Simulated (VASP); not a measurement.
# CaAu5 (F-43m) in VASP: a series of runs, part 2 of 2

VASP 6.6.1. Earlier steps stand in the parts before.

## Step 4: Single point, PBEsol

This run uses another cell than the first one, of 16.68 Å³/atom.

The input, INCAR:

```
ALGO = Normal
EDIFF = 1E-6
ENCUT = 500
GGA = PS
GGA_COMPAT = False
ISIF = 2
ISMEAR = 0
LASPH = True
LCHARG = False
LREAL = False
LWAVE = False
NBANDS = 42
NELM = 120
PREC = Accurate
SIGMA = 0.1
```

The input, KPOINTS:

```
k-points
0
Gamma
  8 8 8
```

The input, POSCAR:

```
CaAu5
1.0
    0.0000000000      3.6850802060      3.6850802060
    3.6850802060      0.0000000000      3.6850802060
    3.6850802060      3.6850802060      0.0000000000
Ca Au
1 5
Direct
    0.0000000000      0.0000000000      0.0000000000
    0.7500000000      0.7500000000      0.7500000000
    0.3752410445      0.8742768664      0.3752410445
    0.3752410445      0.3752410445      0.8742768664
    0.3752410445      0.3752410445      0.3752410445
    0.8742768664      0.3752410445      0.3752410445
```

Potentials or basis: VASP PAW PBE potentials, release 64 (Ca_sv, Au).

Started as:

```sh
> cat potpaw_PBE.64/Ca_sv/POTCAR potpaw_PBE.64/Au/POTCAR > POTCAR
> mpirun -np 1 vasp_std > vasp.out
```

OUTCAR:

```text
EDIFF = 1E-6
   ENCUT = 500
   GGA = PS
   ISIF = 2
   ISMEAR = 0
   LASPH = True
   LREAL = False
   NELM = 120
   PREC = Accurate

 ion  position               nearest neighbor table
   1  0.000  0.000  0.000-   3 3.06   4 3.06   6 3.06   5 3.06   5 3.06   5 3.06   4 3.06   3 3.06
                             6 3.06   3 3.06   4 3.06   6 3.06   2 3.19   2 3.19   2 3.19   2 3.19
   2  0.750  0.750  0.750-   3 3.05   4 3.05   4 3.05   6 3.05   3 3.05   6 3.05   5 3.05   5 3.05
[... 1296 lines left out ...]
  -------------------------------------------------------------------------------------
  Total       15.4637395     15.4637395     15.4637395      0.0000000      0.0000000      0.0000000
  in kB      247.5450669    247.5450669    247.5450669      0.0000000      0.0000000      0.0000000
  external PRESSURE =     247.5450669 kB  Pullay stress =       0.0000000 kB

 VOLUME and BASIS-vectors are now :
 -----------------------------------------------------------------------------
  energy-cutoff  :      500.00
  volume of cell :      100.09
      direct lattice vectors                 reciprocal lattice vectors
     0.000000000  3.685080206  3.685080206    -0.135682257  0.135682257  0.135682257
     3.685080206  0.000000000  3.685080206     0.135682257 -0.135682257  0.135682257
     3.685080206  3.685080206  0.000000000     0.135682257  0.135682257 -0.135682257

 POSITION                                       TOTAL-FORCE (eV/Angst)
 -----------------------------------------------------------------------------------
      0.00000      0.00000      0.00000         0.000000      0.000000      0.000000
      5.52762      5.52762      5.52762         0.000000      0.000000      0.000000
      4.60457      2.76559      4.60457        -0.000631      0.000631     -0.000631
      4.60457      4.60457      2.76559        -0.000631     -0.000631      0.000631
      2.76559      2.76559      2.76559         0.000631      0.000631      0.000631
      2.76559      4.60457      4.60457         0.000631     -0.000631     -0.000631
 -----------------------------------------------------------------------------------
    total drift:                                0.000000      0.000000      0.000000

  FREE ENERGIE OF THE ION-ELECTRON SYSTEM (eV)
  ---------------------------------------------------
  free  energy   TOTEN  =       -23.1781988681 eV

  energy  without entropy=      -23.1668200496  energy(sigma->0) =      -23.17250946
```

OSZICAR:

```text
N       E                     dE             d eps       ncg     rms          rms(c)
DAV:   1     0.484788007379E+03    0.48479E+03   -0.32385E+04  2436   0.149E+03
DAV:   2    -0.765474948076E+01   -0.49244E+03   -0.46803E+03  2594   0.368E+02
DAV:   3    -0.262023459093E+02   -0.18548E+02   -0.17998E+02  2880   0.689E+01
DAV:   4    -0.269430523385E+02   -0.74071E+00   -0.73760E+00  3526   0.105E+01
DAV:   5    -0.269530760676E+02   -0.10024E-01   -0.10017E-01  2844   0.132E+00    0.269E+01
DAV:   6    -0.233095430092E+02    0.36435E+01   -0.11432E+01  2732   0.221E+01    0.177E+01
DAV:   7    -0.232331817210E+02    0.76361E-01   -0.63553E-01  2800   0.505E+00    0.912E+00
DAV:   8    -0.231799423032E+02    0.53239E-01   -0.70603E-02  2976   0.189E+00    0.770E-01
DAV:   9    -0.231784443562E+02    0.14979E-02   -0.48808E-03  2934   0.525E-01    0.176E-01
DAV:  10    -0.231781977776E+02    0.24658E-03   -0.10772E-03  3002   0.205E-01    0.534E-02
DAV:  11    -0.231782010341E+02   -0.32566E-05   -0.10233E-04  2926   0.562E-02    0.155E-02
DAV:  12    -0.231781984346E+02    0.25995E-05   -0.83835E-06  2844   0.204E-02    0.573E-03
DAV:  13    -0.231781988681E+02   -0.43345E-06   -0.22391E-06  2416   0.826E-03
   1 F= -.23178199E+02 E0= -.23172509E+02  d E =-.113788E-01
```

stdout:

```text
POSCAR found type information on POSCAR CaAu
 POSCAR found :  2 types and       6 ions
 scaLAPACK will be used
 -----------------------------------------------------------------------------
|                                                                             |
|                                                                             |
|     You enforced a specific xc type in the INCAR file but a different       |
|     I HOPE YOU KNOW WHAT YOU ARE DOING!                                     |
|                                                                             |
 -----------------------------------------------------------------------------

 LDA part: xc-table for (Slater+PW92), standard interpolation
 POSCAR, INCAR and KPOINTS ok, starting setup
 FFT: planning ... GRIDC
 FFT: planning ... GRID_SOFT
 FFT: planning ... GRID
 WAVECAR not read
 entering main loop
```

It took 2.8 min on 1 thread of Oxide Virtual Turin-like, shared host; peak memory 0.25 GiB.

What came out:

| Property | Result |
| --- | --- |
| Free energy | -23.1782 eV |
| Pressure | 24.8 GPa |
| Band gap on the k mesh | zero (an odd number of electrons rules out a gap without spin polarisation) |

Caveat: the cell stands under pressure; the PAW data sets were made with another functional, which shifts forces and pressure a little; spin-orbit coupling is left out, which moves the levels of the heavy elements.

## Step 5: Overview

```tsv
task	cell	gap on the mesh (eV)	pressure (GPa)
relaxation of cell and atoms	relaxed to -1 GPa from a = 5.476 Å, angles 60.0°, 6 atoms, atomic positions A	none	-1.0
single point	a = 5.068 Å, angles 60.0°, 6 atoms, atomic positions B	none	49.8
single point	a = 5.211 Å, angles 60.0°, 6 atoms, atomic positions B	none	24.8
```

Alike in all rows: level PBEsol; potentials or basis VASP PAW PBE potentials, release 64 (Ca_sv, Au); no spin polarisation; k mesh 8 × 8 × 8; cutoff (eV) 500; smearing gaussian 0.1 eV.

Caveats: the PAW data sets were made with another functional, which shifts forces and pressure a little; spin-orbit coupling is left out, which moves the levels of the heavy elements; the cell stands under pressure (at least some runs); the cell is relaxed towards a set pressure, so the run minimises the enthalpy, not the energy (at least some runs).

Total energies depend on the potentials used, so only differences within one code and one set of settings carry meaning.
